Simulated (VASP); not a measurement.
# ZrIn3 (I4/mmm) in VASP: notebook

The runs below take ZrIn3 through single point, with PBE.

All numbers are computed with VASP 6.6.1; they aren't measurements. Logs are shortened: lines on timing, memory, paths and dates and some standing lists are left out, and cuts for length are marked.

## 1. Starting point

Symmetry: I4/mmm, No. 139, tetragonal system. The conventional cell has a = 4.263 Å, b = 4.263 Å, c = 9.870 Å, α = 90.00°, β = 90.00°, γ = 90.00°. In (site symmetry 4/mmm) is surrounded by 4 Zr at 3.01 Å and 8 In at 3.26 Å. In (site symmetry -4m2) has 8 In at 3.01 to 3.26 Å and 4 Zr at 3.26 Å as nearest neighbours. Zr (site symmetry 4/mmm) is surrounded by 12 In at 3.01 to 3.26 Å.

The cell comes from a database or a generator and needn't be the stable form of this composition.

## 2. Single point, PBE

File INCAR:

```
ADDGRID = False
ALGO = Normal
EDIFF = 1E-6
ENCUT = 400
GGA = PE
ISIF = 2
ISMEAR = 1
LASPH = True
LCHARG = False
LREAL = Auto
LWAVE = False
NELM = 100
PREC = Accurate
SIGMA = 0.2
```

File KPOINTS:

```
k-points
0
Gamma
  8 8 8
```

File POSCAR:

```
ZrIn3
1.0
   -2.1315156524      2.1315156524      4.9351089077
    2.1315156524     -2.1315156524      4.9351089077
    2.1315156524      2.1315156524     -4.9351089077
In Zr
3 1
Direct
    0.5000000000      0.5000000000      0.0000000000
    0.7500000000      0.2500000000      0.5000000000
    0.2500000000      0.7500000000      0.5000000000
    0.0000000000      0.0000000000      0.0000000000
```

Potentials or basis: VASP PAW PBE potentials, release 64 (In, Zr_sv).

The run is started by

```
$ cat potpaw_PBE.64/In/POTCAR potpaw_PBE.64/Zr_sv/POTCAR > POTCAR
$ mpirun -np 1 vasp_std > vasp.out
```

OUTCAR:

```text
EDIFF = 1E-6
   ENCUT = 400
   GGA = PE
   ISIF = 2
   ISMEAR = 1
   LASPH = True
   LREAL = Auto
   NELM = 100
   PREC = Accurate

 Found     59 irreducible k-points:

 Following reciprocal coordinates:
            Coordinates               Weight
  0.000000  0.000000  0.000000      1.000000
  0.125000  0.000000  0.000000      8.000000
  0.250000  0.000000  0.000000      8.000000
  0.375000  0.000000 -0.000000      8.000000
  0.500000  0.000000  0.000000      4.000000
  0.125000  0.125000  0.000000      8.000000
   k-points           NKPTS =     59   k-points in BZ     NKDIM =     59   number of bands    NBANDS=     14
   number of dos      NEDOS =    301   number of ions     NIONS =      4
   total plane-waves  NPLWV =  64000
   dimension x,y,z NGX =    40 NGY =   40 NGZ =   40
   dimension x,y,z NGXF=    80 NGYF=   80 NGZF=   80
   ions per type =               3   1
   NGX,Y,Z   is equivalent  to a cutoff of  11.50, 11.50, 11.50 a.u.
   NGXF,Y,Z  is equivalent  to a cutoff of  23.00, 23.00, 23.00 a.u.
 SYSTEM =  unknown system
   PREC   = accura    normal or accurate (medium, high low for compatibility)
   ISTART =      0    job   : 0-new  1-cont  2-samecut
   ICHARG =      2    charge: 1-file 2-atom 10-const
   ISPIN  =      1    spin polarized calculation?
   LNONCOLLINEAR =      F non collinear calculations
   LSORBIT =      F    spin-orbit coupling
   LASPH  =      T    aspherical Exc in radial PAW
   ENCUT  =  400.0 eV  29.40 Ry    5.42 a.u.   9.43  9.43  9.43*2*pi/ulx,y,z
   NELM   =    100;   NELMIN=  2; NELMDL= -5     # of ELM steps
   EDIFF  = 0.1E-05   stopping-criterion for ELM
   LREAL  =      T    real-space projection
   EDIFFG = 0.1E-04   stopping-criterion for IOM
   NSW    =      0    number of steps for IOM
   IBRION =     -1    ionic relax: 0-MD 1-quasi-New 2-CG
   NFREE  =      0    steps in history (QN), initial steepest desc. (CG)
   ISIF   =      2    stress and relaxation
   ISYM   =      2    0-nonsym 1-usesym 2-fastsym
   POTIM  = 0.5000    time-step for ionic-motion
   TEBEG  =    0.0;   TEEND  =   0.0 temperature during run
   PSTRESS=    0.0 pullay stress
   NELECT =      21.0000    total number of electrons
   NUPDOWN=      -1.0000    fix difference up-down
   EMIN   =  10.00;   EMAX   =-10.00  energy-range for DOS
   EFERMI =   0.00;   METHOD = LEGACY
   ISMEAR =     1;   SIGMA  =   0.20  broadening in eV -4-tet -1-fermi 0-gaus
   EFERMI_NEDOS =   21; number of points for ismear=-14 and -15
   IALGO  =     38    algorithm
   IMIX   =      4    mixing-type and parameters
     AMIX     =   0.40;   BMIX     =  1.00
     AMIX_MAG =   1.60;   BMIX_MAG =  1.00
  volume/ion in A,a.u.               =      22.42       151.31
  Fermi-wavevector in a.u.,A,eV,Ry     =   1.009028  1.906787 13.852609  1.018138
  Thomas-Fermi vector in A             =   2.141931
   LORBIT       =      0    0 simple, 1 ext, 2 COOP (PROOUT), +10 PAW based schemes
   GGA     = PE    functional components
   LHFCALC =     F    Hartree Fock is set to
   AEXX    =    0.0000 exact exchange contribution
   IVDW    =     0    specifies the selected vdW correction
   LEPSILON=     F    determine dielectric tensor
   LRPA    =     F    only Hartree local field effects (RPA)
 non-spin polarized calculation
 Methfessel and Paxton  Order N= 1 SIGMA  =   0.20
  energy-cutoff  :      400.00
  volume of cell :       89.69
 maximum number of plane-waves:      1645
 NGX is ok and might be reduce to    40
   NGX = 19   NGY = 19   NGZ = 19

 number of electron      21.0000000 magnetization

 Free energy of the ion-electron system (eV)
  ---------------------------------------------------
  ext. energy  EPLUGINS =         0.00000000
  ---------------------------------------------------
  free energy    TOTEN  =       -17.05848017 eV

  energy without entropy =      -17.05940216  energy(sigma->0) =      -17.05878750

 E-fermi :   6.9881     XC(G=0): -10.6531

 val. band max:        6.9812222232   @ k =   0.3750   0.1250   0.0000
 cond. band min:       6.9975695123   @ k =   0.1250   0.1250   0.0000
 fundamental gap:      0.0163472892
 Fermi energy:         6.9881088672

 k-point     1 :       0.0000    0.0000    0.0000
  band No.  band energies     occupation
      1     -42.0561      2.00000
      2     -20.1261      2.00000
      3     -20.1261      2.00000
      4     -20.0539      2.00000
      5      -2.6210      2.00000
      6       3.3298      2.00000
      7       4.4386      2.00000
      8       5.8239      2.00000
      9       5.8239      2.00000
     10       5.8688      2.00000
     11       7.0919      0.23947
     12       8.4215     -0.00000
     13       8.9657     -0.00000
     14       8.9657     -0.00000

 k-point     2 :       0.1250    0.0000    0.0000
  band No.  band energies     occupation
      1     -42.0560      2.00000
      2     -20.1306      2.00000
      3     -20.1235      2.00000
      4     -20.0534      2.00000
      5      -2.4470      2.00000
      6       3.0997      2.00000
      7       4.4774      2.00000
      8       5.0975      2.00000
      9       5.7502      2.00000
     10       5.9543      2.00000
     11       7.5781     -0.00025
     12       8.0301     -0.00000
     13       8.5574     -0.00000
     14       9.7323     -0.00000

 k-point     3 :       0.2500    0.0000    0.0000
  band No.  band energies     occupation
      1     -42.0557      2.00000
      2     -20.1416      2.00000
      3     -20.1173      2.00000
      4     -20.0521      2.00000
      5      -1.9324      2.00000
      6       2.5161      2.00000
      7       3.5667      2.00000
      8       4.8576      2.00000
      9       5.9002      2.00000
     10       6.1826      2.00000
     11       6.9491      1.32333
     12       8.0893     -0.00000
     13       9.1322     -0.00000
     14       9.5734     -0.00000

 k-point     4 :       0.3750    0.0000   -0.0000
  band No.  band energies     occupation
      1     -42.0555      2.00000
      2     -20.1527      2.00000
      3     -20.1111      2.00000
      4     -20.0510      2.00000
      5      -1.1008      2.00000
      6       1.3212      2.00000
      7       3.3199      2.00000
      8       4.1403      2.00000
      9       5.9761      2.00000
     10       6.4434      2.00081
     11       7.2188     -0.06919
     12       8.4124     -0.00000
     13       9.3153     -0.00000
     14       9.8954     -0.00000

 k-point     5 :       0.5000    0.0000    0.0000
  band No.  band energies     occupation
      1     -42.0554      2.00000
      2     -20.1572      2.00000
      3     -20.1085      2.00000
      4     -20.0505      2.00000
      5      -0.1212      2.00000
      6       0.1572      2.00000
      7       3.5412      2.00000
      8       3.6020      2.00000
      9       5.8315      2.00000
     10       6.6455      2.03595
     11       7.5320     -0.00082
     12       8.7371     -0.00000
     13       9.5039     -0.00000
     14       9.6271     -0.00000

 k-point     6 :       0.1250    0.1250    0.0000
  band No.  band energies     occupation
      1     -42.0558      2.00000
      2     -20.1306      2.00000
      3     -20.1265      2.00000
      4     -20.0532      2.00000
      5      -2.2218      2.00000
      6       2.6232      2.00000
      7       4.3802      2.00000
      8       5.1780      2.00000
      9       5.6930      2.00000
     10       5.8075      2.00000
     11       6.9976      0.92004
     12       8.7148     -0.00000
     13       9.1170     -0.00000
     14       9.2297     -0.00000

 [... further k-points ...]

------------------------ aborting loop because EDIFF is reached ----------------------------------------

  FORCE on cell =-STRESS in cart. coord.  units (eV):
  Direction    XX          YY          ZZ          XY          YZ          ZX
  --------------------------------------------------------------------------------------
  -------------------------------------------------------------------------------------
  Total        1.1330122      1.1330122      1.0126140      0.0000000      0.0000000      0.0000000
  in kB       20.2400412     20.2400412     18.0892570      0.0000000      0.0000000      0.0000000
  external PRESSURE =      19.5231131 kB  Pullay stress =       0.0000000 kB

 VOLUME and BASIS-vectors are now :
 -----------------------------------------------------------------------------
  energy-cutoff  :      400.00
  volume of cell :       89.69
      direct lattice vectors                 reciprocal lattice vectors
    -2.131515652  2.131515652  4.935108908     0.000000000  0.234574867  0.101314887
     2.131515652 -2.131515652  4.935108908     0.234574867  0.000000000  0.101314887
     2.131515652  2.131515652 -4.935108908     0.234574867  0.234574867  0.000000000

 POSITION                                       TOTAL-FORCE (eV/Angst)
 -----------------------------------------------------------------------------------
      0.00000      0.00000      4.93511         0.000000      0.000000      0.000000
      0.00000      2.13152      2.46755         0.000000     -0.000000      0.000000
      2.13152      0.00000      2.46755        -0.000000     -0.000000     -0.000000
      0.00000      0.00000      0.00000         0.000000      0.000000      0.000000
 -----------------------------------------------------------------------------------
    total drift:                               -0.000000     -0.000000      0.000000

  FREE ENERGIE OF THE ION-ELECTRON SYSTEM (eV)
  ---------------------------------------------------
  free  energy   TOTEN  =       -17.0584801711 eV

  energy  without entropy=      -17.0594021607  energy(sigma->0) =      -17.05878750
```

It took 2.2 min on 1 thread of Intel Xeon 6975P-C (Granite Rapids), shared host; peak memory 0.26 GiB.

These settings aren't checked as converged: the numbers below hold their error.

What came out:

| Property | Result |
| --- | --- |
| Free energy | -17.0585 eV |
| Pressure | 2.0 GPa |
| Band gap on the k mesh | none (metal or under the smearing width) |

## 3. Single point, PBE

File INCAR:

```
ADDGRID = False
ALGO = Normal
EDIFF = 0.01
ENCUT = 400
GGA = PE
ISIF = 2
ISMEAR = 1
LASPH = True
LCHARG = False
LREAL = False
LWAVE = False
NELM = 100
PREC = Accurate
SIGMA = 0.2
```

KPOINTS is that of step 2.

POSCAR is that of step 2.

Potentials or basis: VASP PAW PBE potentials, release 64 (In, Zr_sv).

The run is started by

```
$ cat potpaw_PBE.64/In/POTCAR potpaw_PBE.64/Zr_sv/POTCAR > POTCAR
$ mpirun -np 1 vasp_std > vasp.out
```

OUTCAR:

```text
EDIFF = 0.01
   ENCUT = 400
   GGA = PE
   ISIF = 2
   ISMEAR = 1
   LASPH = True
   LREAL = False
   NELM = 100
   PREC = Accurate

 Found     59 irreducible k-points:

 Following reciprocal coordinates:
            Coordinates               Weight
  0.000000  0.000000  0.000000      1.000000
  0.125000  0.000000  0.000000      8.000000
  0.250000  0.000000  0.000000      8.000000
  0.375000  0.000000 -0.000000      8.000000
  0.500000  0.000000  0.000000      4.000000
  0.125000  0.125000  0.000000      8.000000
   k-points           NKPTS =     59   k-points in BZ     NKDIM =     59   number of bands    NBANDS=     14
   number of dos      NEDOS =    301   number of ions     NIONS =      4
   total plane-waves  NPLWV =  64000
   dimension x,y,z NGX =    40 NGY =   40 NGZ =   40
   dimension x,y,z NGXF=    80 NGYF=   80 NGZF=   80
   ions per type =               3   1
   NGX,Y,Z   is equivalent  to a cutoff of  11.50, 11.50, 11.50 a.u.
   NGXF,Y,Z  is equivalent  to a cutoff of  23.00, 23.00, 23.00 a.u.
 SYSTEM =  unknown system
   PREC   = accura    normal or accurate (medium, high low for compatibility)
   ISTART =      0    job   : 0-new  1-cont  2-samecut
   ICHARG =      2    charge: 1-file 2-atom 10-const
   ISPIN  =      1    spin polarized calculation?
   LNONCOLLINEAR =      F non collinear calculations
   LSORBIT =      F    spin-orbit coupling
   LASPH  =      T    aspherical Exc in radial PAW
   ENCUT  =  400.0 eV  29.40 Ry    5.42 a.u.   9.43  9.43  9.43*2*pi/ulx,y,z
   NELM   =    100;   NELMIN=  2; NELMDL= -5     # of ELM steps
   EDIFF  = 0.1E-01   stopping-criterion for ELM
   LREAL  =      F    real-space projection
   EDIFFG = 0.1E+00   stopping-criterion for IOM
   NSW    =      0    number of steps for IOM
   IBRION =     -1    ionic relax: 0-MD 1-quasi-New 2-CG
   NFREE  =      0    steps in history (QN), initial steepest desc. (CG)
   ISIF   =      2    stress and relaxation
   ISYM   =      2    0-nonsym 1-usesym 2-fastsym
   POTIM  = 0.5000    time-step for ionic-motion
   TEBEG  =    0.0;   TEEND  =   0.0 temperature during run
   PSTRESS=    0.0 pullay stress
   NELECT =      21.0000    total number of electrons
   NUPDOWN=      -1.0000    fix difference up-down
   EMIN   =  10.00;   EMAX   =-10.00  energy-range for DOS
   EFERMI =   0.00;   METHOD = LEGACY
   ISMEAR =     1;   SIGMA  =   0.20  broadening in eV -4-tet -1-fermi 0-gaus
   EFERMI_NEDOS =   21; number of points for ismear=-14 and -15
   IALGO  =     38    algorithm
   IMIX   =      4    mixing-type and parameters
     AMIX     =   0.40;   BMIX     =  1.00
     AMIX_MAG =   1.60;   BMIX_MAG =  1.00
  volume/ion in A,a.u.               =      22.42       151.31
  Fermi-wavevector in a.u.,A,eV,Ry     =   1.009028  1.906787 13.852609  1.018138
  Thomas-Fermi vector in A             =   2.141931
   LORBIT       =      0    0 simple, 1 ext, 2 COOP (PROOUT), +10 PAW based schemes
   GGA     = PE    functional components
   LHFCALC =     F    Hartree Fock is set to
   AEXX    =    0.0000 exact exchange contribution
   IVDW    =     0    specifies the selected vdW correction
   LEPSILON=     F    determine dielectric tensor
   LRPA    =     F    only Hartree local field effects (RPA)
 non-spin polarized calculation
 Methfessel and Paxton  Order N= 1 SIGMA  =   0.20
  energy-cutoff  :      400.00
  volume of cell :       89.69
 maximum number of plane-waves:      1645
 NGX is ok and might be reduce to    40
   NGX = 19   NGY = 19   NGZ = 19

 number of electron      21.0000000 magnetization

 Free energy of the ion-electron system (eV)
  ---------------------------------------------------
  ext. energy  EPLUGINS =         0.00000000
  ---------------------------------------------------
  free energy    TOTEN  =       -17.05772738 eV

  energy without entropy =      -17.05863455  energy(sigma->0) =      -17.05802977

 E-fermi :   6.9846     XC(G=0): -10.6502

 val. band max:        6.9781851679   @ k =   0.3750   0.1250   0.0000
 cond. band min:       6.9930997137   @ k =   0.1250   0.1250   0.0000
 fundamental gap:      0.0149145458
 Fermi energy:         6.9845668489

 k-point     1 :       0.0000    0.0000    0.0000
  band No.  band energies     occupation
      1     -42.0713      2.00000
      2     -20.1409      2.00000
      3     -20.1409      2.00000
      4     -20.0671      2.00000
      5      -2.6165      2.00000
      6       3.3319      2.00000
      7       4.4401      2.00000
      8       5.8240      2.00000
      9       5.8240      2.00000
     10       5.8609      2.00000
     11       7.1020      0.17177
     12       8.4133     -0.00000
     13       8.9636     -0.00000
     14       8.9636     -0.00000

 k-point     2 :       0.1250    0.0000    0.0000
  band No.  band energies     occupation
      1     -42.0712      2.00000
      2     -20.1455      2.00000
      3     -20.1383      2.00000
      4     -20.0666      2.00000
      5      -2.4425      2.00000
      6       3.1020      2.00000
      7       4.4797      2.00000
      8       5.0994      2.00000
      9       5.7443      2.00000
     10       5.9542      2.00000
     11       7.5722     -0.00026
     12       8.0358     -0.00000
     13       8.5545     -0.00000
     14       9.7304     -0.00000

 k-point     3 :       0.2500    0.0000    0.0000
  band No.  band energies     occupation
      1     -42.0710      2.00000
      2     -20.1564      2.00000
      3     -20.1321      2.00000
      4     -20.0654      2.00000
      5      -1.9278      2.00000
      6       2.5194      2.00000
      7       3.5704      2.00000
      8       4.8554      2.00000
      9       5.8981      2.00000
     10       6.1812      2.00000
     11       6.9441      1.33465
     12       8.0859     -0.00000
     13       9.1343     -0.00000
     14       9.5701     -0.00000

 k-point     4 :       0.3750    0.0000   -0.0000
  band No.  band energies     occupation
      1     -42.0708      2.00000
      2     -20.1674      2.00000
      3     -20.1259      2.00000
      4     -20.0642      2.00000
      5      -1.0962      2.00000
      6       1.3259      2.00000
      7       3.3222      2.00000
      8       4.1395      2.00000
      9       5.9722      2.00000
     10       6.4393      2.00079
     11       7.2145     -0.06900
     12       8.4059     -0.00000
     13       9.3169     -0.00000
     14       9.8975     -0.00000

 k-point     5 :       0.5000    0.0000    0.0000
  band No.  band energies     occupation
      1     -42.0707      2.00000
      2     -20.1720      2.00000
      3     -20.1234      2.00000
      4     -20.0637      2.00000
      5      -0.1166      2.00000
      6       0.1620      2.00000
      7       3.5456      2.00000
      8       3.5994      2.00000
      9       5.8272      2.00000
     10       6.6401      2.03519
     11       7.5261     -0.00087
     12       8.7279     -0.00000
     13       9.5068     -0.00000
     14       9.6313     -0.00000

 k-point     6 :       0.1250    0.1250    0.0000
  band No.  band energies     occupation
      1     -42.0711      2.00000
      2     -20.1454      2.00000
      3     -20.1413      2.00000
      4     -20.0664      2.00000
      5      -2.2172      2.00000
      6       2.6257      2.00000
      7       4.3837      2.00000
      8       5.1787      2.00000
      9       5.6939      2.00000
     10       5.8017      2.00000
     11       6.9931      0.92786
     12       8.7183     -0.00000
     13       9.1116     -0.00000
     14       9.2256     -0.00000

 [... further k-points ...]

------------------------ aborting loop because EDIFF is reached ----------------------------------------

  FORCE on cell =-STRESS in cart. coord.  units (eV):
  Direction    XX          YY          ZZ          XY          YZ          ZX
  --------------------------------------------------------------------------------------
  -------------------------------------------------------------------------------------
  Total        1.0047258      1.0047258      0.9548431      0.0000000     -0.0000000      0.0000000
  in kB       17.9483432     17.9483432     17.0572429      0.0000000     -0.0000000      0.0000000
  external PRESSURE =      17.6513098 kB  Pullay stress =       0.0000000 kB

 VOLUME and BASIS-vectors are now :
 -----------------------------------------------------------------------------
  energy-cutoff  :      400.00
  volume of cell :       89.69
      direct lattice vectors                 reciprocal lattice vectors
    -2.131515652  2.131515652  4.935108908     0.000000000  0.234574867  0.101314887
     2.131515652 -2.131515652  4.935108908     0.234574867  0.000000000  0.101314887
     2.131515652  2.131515652 -4.935108908     0.234574867  0.234574867  0.000000000

 POSITION                                       TOTAL-FORCE (eV/Angst)
 -----------------------------------------------------------------------------------
      0.00000      0.00000      4.93511        -0.000000      0.000000      0.000000
      0.00000      2.13152      2.46755        -0.000000     -0.000000     -0.000000
      2.13152      0.00000      2.46755         0.000000      0.000000     -0.000000
      0.00000      0.00000      0.00000        -0.000000      0.000000      0.000000
 -----------------------------------------------------------------------------------
    total drift:                               -0.000000     -0.000000      0.000000

  FREE ENERGIE OF THE ION-ELECTRON SYSTEM (eV)
  ---------------------------------------------------
  free  energy   TOTEN  =       -17.0577273757 eV

  energy  without entropy=      -17.0586345457  energy(sigma->0) =      -17.05802977
```

Run time: 39 s. Hardware: 1 thread of Intel Xeon 6975P-C (Granite Rapids), shared host; peak memory 0.26 GiB.

These settings aren't checked as converged: the numbers below hold their error.

What came out:

- Free energy: -17.0577 eV
- Pressure: 1.8 GPa
- Band gap on the k mesh: none (metal or under the smearing width)

[end of part 1 of 2]
